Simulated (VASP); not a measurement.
Here is a VASP 6.6.1 calculation.

Contents of INCAR:

```
SYSTEM = TePb2S
ALGO = Fast
EDIFF = 1E-6
ENCUT = 520
GGA = CA
ISIF = 2
ISMEAR = 0
LASPH = .True.
LCHARG = .False.
LREAL = .False.
LWAVE = .False.
NELM = 100
PREC = Accurate
SIGMA = 0.05
```

File KPOINTS:

```
k-points
0
Gamma
  7 7 7
  0 0 0
```

Contents of POSCAR:

```
TePb2S
1.0
    2.2219760738      1.2828584843      7.2598916063
   -2.2219760738      1.2828584843      7.2598916063
    0.0000000000     -2.5657169687      7.2598916063
Pb Te S
2 1 1
Cartesian
    0.0000000000      0.0000000000      5.6254286496
    0.0000000000     -0.0000000001     16.1542461693
    0.0000000000     -0.0000000001     10.8898374094
    0.0000000000      0.0000000000      0.0000000000
```

Potentials or basis: VASP PAW LDA potentials, release 64 (Pb_d, Te, S).

Command:

```bash
$ cat potpaw_LDA.64/Pb_d/POTCAR potpaw_LDA.64/Te/POTCAR potpaw_LDA.64/S/POTCAR > POTCAR
$ mpirun -np 1 vasp_std > vasp.out
```

Task: Predict the largest force.

Result: 0.038 eV/Å.

Task: Predict the pressure.

Result: -4.0 GPa.

Forces on the atoms (eV/Å):
```
Pb   0.000  0.000  0.038
Pb   0.000  0.000 -0.038
Te   0.000  0.000  0.000
S    0.000  0.000  0.000
```

The LDA single point behind this (4 atoms in its input) took 6.8 min of wall time on one MPI rank of Intel Xeon Platinum 8488C (Sapphire Rapids). The host was shared, so the time is rough.
